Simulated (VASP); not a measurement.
A run of VASP 6.6.1:

INCAR

```
SYSTEM = NaSnP
PREC     = Accurate       ! precision mode
ENCUT    = 500            ! plane-wave cutoff, eV
EDIFF    = 1E-6           ! SCF threshold, eV
ISMEAR   = 0              ! smearing method
SIGMA    = 0.01           ! smearing width, eV
LREAL    = .FALSE.        ! projectors in reciprocal space
LASPH    = .TRUE.         ! aspherical terms in the spheres
NELM     = 60             ! most SCF steps
ALGO     = Fast           ! electronic algorithm
ISIF     = 2              ! what is computed and relaxed
LWAVE    = .FALSE.        ! write WAVECAR
LCHARG   = .FALSE.        ! write CHGCAR
GGA      = PE             ! functional
IVDW     = 11             ! dispersion correction
IBRION   = 2              ! ionic algorithm
NSW      = 60             ! ionic steps
EDIFFG   = -0.005         ! ionic threshold
```

File KPOINTS:

```
Automatic mesh
0
G
  8 8 1
  0 0 0
```

POSCAR

```
NaSnP
1.0
    3.9022646192      0.0000000000      0.0000000000
   -1.9511323096      3.3794602925      0.0000000000
    0.0000000000      0.0000000000     35.6204518631
Sn P Na
4 4 4
Selective dynamics
Direct
    0.0000000000      0.0000000000      0.2105531965  F F F
    0.0000000000      0.0000000000      0.3733973932  F F F
    0.0000000000      0.0000000000      0.5362415899  T T T
    0.0000000000      0.0000000000      0.6990857866  T T T
    0.6666666700      0.3333333400      0.2472576792  F F F
    0.3333333300      0.6666666600      0.4101018759  F F F
    0.6666666700      0.3333333400      0.5729460726  T T T
    0.3333333300      0.6666666600      0.7357902693  T T T
    0.3333333300      0.6666666600      0.3009142134  F F F
    0.6666666700      0.3333333400      0.4637584101  F F F
    0.3333333300      0.6666666600      0.6266026068  T T T
    0.6666666700      0.3333333400      0.7894468035  T T T
```

Potentials or basis: VASP PAW PBE potentials, release 64 (Sn, P, Na).

Launch:

```sh
$ cat potpaw_PBE.64/Sn/POTCAR potpaw_PBE.64/P/POTCAR potpaw_PBE.64/Na/POTCAR > POTCAR
$ mpirun -np 1 vasp_std > vasp.out
```

Hardware: 1 thread of Intel(R) Xeon(R) 6975P-C (Granite Rapids), on a shared host.

Problem. Estimate the wall time of this run.

Solution. It took 27 min on 1 thread of Intel(R) Xeon(R) 6975P-C (Granite Rapids), with other jobs on the host, peak memory 0.6 GiB. Counts: scf iterations 316, k points 10, ion steps 37.
